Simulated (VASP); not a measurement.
# BaNaH3Pd (P6_3/mmc) in VASP: a series of runs

The runs below take BaNaH3Pd through single point, with r2SCAN.

Program: VASP 6.6.1. These are calculated values, not measurements. Logs are shortened: lines on timing, memory, paths and dates and some standing lists are left out, and cuts for length are marked.

### 1 The cell of the first run

Symmetry: P6_3/mmc, No. 194, hexagonal system. Conventional cell: a = 6.128 Å, b = 6.128 Å, c = 6.112 Å, α = 90.00°, β = 90.00°, γ = 120.00°. Na (site symmetry -3m) has 6 H at 2.37 Å and 2 Na at 3.06 Å within 3.1 Å. Within 4.0 Å of Ba (site symmetry -6m2) lie 5 Pd at 3.06 to 3.54 Å and 12 H at 3.06 to 3.51 Å and 6 Na at 3.85 Å. H (site symmetry mm2) has 1 Pd at 1.73 Å and 2 Na at 2.37 Å within 2.4 Å. Pd (site symmetry -6m2) has 3 H at 1.73 Å within 2.3 Å.

### 2 Single point, r2SCAN (16.56 Å³/atom)

The input, POSCAR:

```
BaNaH3Pd
1.0
    6.1278083196      0.0000000000      0.0000000000
   -3.0639041598      5.3068376743      0.0000000000
    0.0000000000      0.0000000000      6.1122061741
Na Ba H Pd
2 2 6 2
Direct
    0.0000000000      0.0000000000      0.0000000000
    0.0000000000      0.0000000000      0.5000000000
    0.6666666667      0.3333333333      0.2500000000
    0.3333333333      0.6666666667      0.7500000000
    0.1701284152      0.3402568304      0.2500000000
    0.8298715848      0.1701284152      0.7500000000
    0.6597431696      0.8298715848      0.2500000000
    0.8298715848      0.6597431696      0.7500000000
    0.1701284152      0.8298715848      0.2500000000
    0.3402568304      0.1701284152      0.7500000000
    0.3333333333      0.6666666667      0.2500000000
    0.6666666667      0.3333333333      0.7500000000
```

The input, INCAR.step1:

```
ALGO     = Normal         # electronic algorithm
EDIFF    = 1E-4           # SCF threshold, eV
ENCUT    = 520            # plane-wave cutoff, eV
GGA      = PE             # functional
ISMEAR   = 0              # smearing method
LASPH    = True           # aspherical terms in the spheres
LCHARG   = False          # write CHGCAR
LREAL    = False          # projectors in reciprocal space
LWAVE    = True           # write WAVECAR
NBANDS   = 42             # bands
NELM     = 100            # most SCF steps
PREC     = Accurate       # precision mode
SIGMA    = 0.02           # smearing width, eV
```

The input, INCAR.step2:

```
ALGO     = Normal         # electronic algorithm
EDIFF    = 1E-6           # SCF threshold, eV
ENCUT    = 520            # plane-wave cutoff, eV
ISIF     = 2              # what is computed and relaxed
ISMEAR   = 0              # smearing method
ISTART   = 1            
LASPH    = True           # aspherical terms in the spheres
LCHARG   = True           # write CHGCAR
LELF     = True           # ELF
LMIXTAU  = True         
LREAL    = False          # projectors in reciprocal space
LVHAR    = True         
LWAVE    = False          # write WAVECAR
METAGGA  = R2SCAN         # meta-GGA
NBANDS   = 42             # bands
NELM     = 100            # most SCF steps
PREC     = Accurate       # precision mode
SIGMA    = 0.02           # smearing width, eV
```

The input, KPOINTS:

```
k-points
0
Gamma
  6 6 6
```

Potentials or basis: VASP PAW PBE potentials, release 64 (Na_pv, Ba_sv, H, Pd).

Command:

```sh
$ cat potpaw_PBE.64/Na_pv/POTCAR potpaw_PBE.64/Ba_sv/POTCAR potpaw_PBE.64/H/POTCAR potpaw_PBE.64/Pd/POTCAR > POTCAR
$ cp INCAR.step1 INCAR
$ mpirun -np 1 vasp_std > vasp.out
$ cp INCAR.step2 INCAR
$ mpirun -np 1 vasp_std > vasp.out
```

OUTCAR:

```text
EDIFF = 1E-6
   ENCUT = 520
   ISIF = 2
   ISMEAR = 0
   ISTART = 1
   LASPH = True
   LREAL = False
   METAGGA = R2SCAN
   NELM = 100
   PREC = Accurate

 ion  position               nearest neighbor table
   1  0.000  0.000  0.000-
   2  0.000  0.000  0.500-
   3  0.667  0.333  0.250-  12 3.06  12 3.06  11 3.54  11 3.54  11 3.54   4 4.68   4 4.68   4 4.68
                             4 4.68   4 4.68   4 4.68
   4  0.333  0.667  0.750-  11 3.06  11 3.06  12 3.54  12 3.54  12 3.54   3 4.68   3 4.68   3 4.68
                             3 4.68   3 4.68   3 4.68
   5  0.170  0.340  0.250-  11 1.73
   6  0.830  0.170  0.750-  12 1.73
   7  0.660  0.830  0.250-  11 1.73
   8  0.830  0.660  0.750-  12 1.73
   9  0.170  0.830  0.250-  11 1.73
  10  0.340  0.170  0.750-  12 1.73
  11  0.333  0.667  0.250-   9 1.73   7 1.73   5 1.73   4 3.06   4 3.06   3 3.54   3 3.54   3 3.54

  12  0.667  0.333  0.750-   6 1.73  10 1.73   8 1.73   3 3.06   3 3.06   4 3.54   4 3.54   4 3.54

  LATTYP: Found a hexagonal cell.
 ALAT       =     6.1278083196
 C/A-ratio  =     0.9974538783

  Lattice vectors:

 A1 = (   6.1278083196,   0.0000000000,   0.0000000000)
 A2 = (  -3.0639041598,   5.3068376743,   0.0000000000)
 A3 = (   0.0000000000,   0.0000000000,   6.1122061741)

Analysis of symmetry for initial positions (statically):
=====================================================================
 Subroutine PRICEL returns:
 Original cell was already a primitive cell.

 Routine SETGRP: Setting up the symmetry group for a
 hexagonal supercell.

 Subroutine GETGRP returns: Found 24 space group operations
 (whereof 12 operations were pure point group operations)
 out of a pool of 24 trial point group operations.

The static configuration has the point symmetry D_3d.
 The point group associated with its full space group is D_6h.

Analysis of symmetry for dynamics (positions and initial velocities):
=====================================================================
 Subroutine PRICEL returns:
 Original cell was already a primitive cell.

 Routine SETGRP: Setting up the symmetry group for a
 hexagonal supercell.

 Subroutine GETGRP returns: Found 24 space group operations
 (whereof 12 operations were pure point group operations)
 out of a pool of 24 trial point group operations.

The dynamic configuration has the point symmetry D_3d.
[... 129 lines left out ...]
   TEBEG  =    0.0;   TEEND  =   0.0 temperature during run
   PSTRESS=    0.0 pullay stress
   NELECT =      60.0000    total number of electrons
   NUPDOWN=      -1.0000    fix difference up-down
   EMIN   =  10.00;   EMAX   =-10.00  energy-range for DOS
   EFERMI =   0.00;   METHOD = LEGACY
   ISMEAR =     0;   SIGMA  =   0.02  broadening in eV -4-tet -1-fermi 0-gaus
   EFERMI_NEDOS =   21; number of points for ismear=-14 and -15
   IALGO  =     38    algorithm
   IMIX   =      4    mixing-type and parameters
     AMIX     =   0.40;   BMIX     =  1.00
     AMIX_MAG =   1.60;   BMIX_MAG =  1.00
  volume/ion in A,a.u.               =      16.56       111.78
  Fermi-wavevector in a.u.,A,eV,Ry     =   1.098194  2.075285 16.409024  1.206029
  Thomas-Fermi vector in A             =   2.234567
   LORBIT       =      0    0 simple, 1 ext, 2 COOP (PROOUT), +10 PAW based schemes
   METAGGA = R2SCAN    functional components
   LHFCALC =     F    Hartree Fock is set to
   AEXX    =    0.0000 exact exchange contribution
   IVDW    =     0    specifies the selected vdW correction
   LEPSILON=     F    determine dielectric tensor
   LRPA    =     F    only Hartree local field effects (RPA)
 non-spin polarized calculation
 Gauss-broadening in eV      SIGMA  =   0.02
  energy-cutoff  :      520.00
  volume of cell :      198.76
 maximum number of plane-waves:      5376
 NGX is ok and might be reduce to    48
   NGX = 23   NGY = 23   NGZ = 23

 number of electron      59.9999991 magnetization

 Free energy of the ion-electron system (eV)
  ---------------------------------------------------
  ext. energy  EPLUGINS =         0.00000000
  ---------------------------------------------------
  free energy    TOTEN  =      -132.56536965 eV

  energy without entropy =     -132.56536965  energy(sigma->0) =     -132.56536965

 E-fermi :   2.3773     XC(G=0):  -9.3869

 val. band max:        2.2091595084   @ k =   0.5000   0.0000   0.0000
 cond. band min:       4.0017387848   @ k =   0.0000   0.0000   0.3333
 fundamental gap:      1.7925792764
 Fermi energy:         2.3773239879

 k-point     1 :       0.0000    0.0000    0.0000
  band No.  band energies     occupation
      1     -26.2004      2.00000
      2     -26.1755      2.00000
      3     -22.8167      2.00000
      4     -22.7422      2.00000
      5     -22.7420      2.00000
      6     -22.7254      2.00000
[... 1069 lines left out ...]
     41       7.7236      0.00000
     42       7.7236      0.00000

 [... further k-points ...]

------------------------ aborting loop because EDIFF is reached ----------------------------------------

  FORCE on cell =-STRESS in cart. coord.  units (eV):
  Direction    XX          YY          ZZ          XY          YZ          ZX
  --------------------------------------------------------------------------------------
  -------------------------------------------------------------------------------------
  Total       -1.2611953     -1.2611953     -0.1166765      0.0000000      0.0000000     -0.0000000
  in kB      -10.1660905    -10.1660905     -0.9404921      0.0000000      0.0000000     -0.0000000
  external PRESSURE =      -7.0908910 kB  Pullay stress =       0.0000000 kB

 VOLUME and BASIS-vectors are now :
 -----------------------------------------------------------------------------
  energy-cutoff  :      520.00
  volume of cell :      198.76
      direct lattice vectors                 reciprocal lattice vectors
     6.127808320  0.000000000  0.000000000     0.163190483  0.094218069  0.000000000
    -3.063904160  5.306837674  0.000000000     0.000000000  0.188436139  0.000000000
     0.000000000  0.000000000  6.112206174     0.000000000  0.000000000  0.163607047

 POSITION                                       TOTAL-FORCE (eV/Angst)
 -----------------------------------------------------------------------------------
      0.00000      0.00000      0.00000         0.000000     -0.000000     -0.000000
      0.00000      0.00000      3.05610         0.000000     -0.000000     -0.000000
      3.06390      1.76895      1.52805        -0.000000      0.000000      0.000000
     -0.00000      3.53789      4.58415         0.000000     -0.000000      0.000000
     -0.00000      1.80569      1.52805         0.000000     -0.006591     -0.000000
      4.56404      0.90284      4.58415         0.005708     -0.003296     -0.000000
      1.50013      4.40399      1.52805         0.005708      0.003296      0.000000
      3.06390      3.50115      4.58415         0.000000      0.006591      0.000000
     -1.50013      4.40399      1.52805        -0.005708      0.003296      0.000000
      1.56377      0.90284      4.58415        -0.005708     -0.003296     -0.000000
     -0.00000      3.53789      1.52805        -0.000000      0.000000      0.000000
      3.06390      1.76895      4.58415         0.000000     -0.000000     -0.000000
 -----------------------------------------------------------------------------------
    total drift:                               -0.000000      0.000000     -0.000000

  FREE ENERGIE OF THE ION-ELECTRON SYSTEM (eV)
  ---------------------------------------------------
  free  energy   TOTEN  =      -132.5653696464 eV

  energy  without entropy=     -132.5653696464  energy(sigma->0) =     -132.56536965
```

OSZICAR.step1:

```text
N       E                     dE             d eps       ncg     rms          rms(c)
DAV:   1     0.490815094320E+03    0.49082E+03   -0.27088E+04  2472   0.137E+03
DAV:   2     0.807585422220E+01   -0.48274E+03   -0.45275E+03  2446   0.332E+02
DAV:   3    -0.415869340333E+02   -0.49663E+02   -0.48553E+02  3084   0.118E+02
DAV:   4    -0.442297208445E+02   -0.26428E+01   -0.26283E+01  3496   0.223E+01
DAV:   5    -0.443206516206E+02   -0.90931E-01   -0.90867E-01  3338   0.362E+00    0.118E+01
DAV:   6    -0.425944636903E+02    0.17262E+01   -0.20678E+00  3134   0.716E+00    0.535E+00
DAV:   7    -0.421363606152E+02    0.45810E+00   -0.16377E+00  2882   0.481E+00    0.232E+00
DAV:   8    -0.421067410235E+02    0.29620E-01   -0.28369E-01  2866   0.271E+00    0.651E-01
DAV:   9    -0.421096217046E+02   -0.28807E-02   -0.27131E-02  2856   0.852E-01    0.305E-01
DAV:  10    -0.421120313560E+02   -0.24097E-02   -0.54911E-03  2852   0.347E-01    0.829E-02
DAV:  11    -0.421121153084E+02   -0.83952E-04   -0.38695E-04  2594   0.106E-01
   1 F= -.42112115E+02 E0= -.42112115E+02  d E =-.193127E-25
```

Wall time 7.7 min (1 thread of Intel Xeon 6975P-C (Granite Rapids), shared host); peak memory 0.5 GiB.

What came out:

```
Free energy            : -132.5654 eV
Pressure               : -0.7 GPa
Largest force          : 0.007 eV/Å
Band gap on the k mesh : 1.79 eV (least direct gap 2.17 eV)
```

Forces in eV/Å, atoms in the order of the input:
```
Na   0.000  0.000  0.000
Na   0.000  0.000  0.000
Ba   0.000  0.000  0.000
Ba   0.000  0.000  0.000
H    0.000 -0.007  0.000
H    0.006 -0.003  0.000
H    0.006  0.003  0.000
H    0.000  0.007  0.000
H   -0.006  0.003  0.000
H   -0.006 -0.003  0.000
Pd   0.000  0.000  0.000
Pd   0.000  0.000  0.000
```

Stress tensor (GPa, compression positive):
```
-1.02  0.00  0.00
 0.00 -1.02  0.00
 0.00  0.00 -0.09
```

Levels at points of the mesh, in eV from the valence-band top:
| k point | band 27 | band 28 | band 29 | band 30 | band 31 | band 32 | band 33 | band 34 |
| --- | --- | --- | --- | --- | --- | --- | --- | --- |
| (0.00, 0.00, 0.00) | -0.69 | -0.69 | -0.49 | -0.49 | 2.33 | 2.39 | 3.69 | 3.79 |
| (0.50, 0.00, 0.00) | -1.35 | -0.87 | -0.64 | 0.00 | 2.54 | 2.75 | 3.09 | 3.35 |
| (0.00, 0.00, 0.50) | -0.71 | -0.71 | -0.71 | -0.71 | 2.12 | 2.12 | 3.51 | 3.51 |
| (0.50, 0.00, 0.50) | -1.27 | -1.27 | -0.47 | -0.47 | 1.82 | 1.82 | 3.13 | 3.13 |

Caveat: the PAW data sets were made with another functional, which shifts forces and pressure a little; spin-orbit coupling is left out, which moves the levels of the heavy elements. A k mesh can miss the band edges.

[end of part 1 of 2]
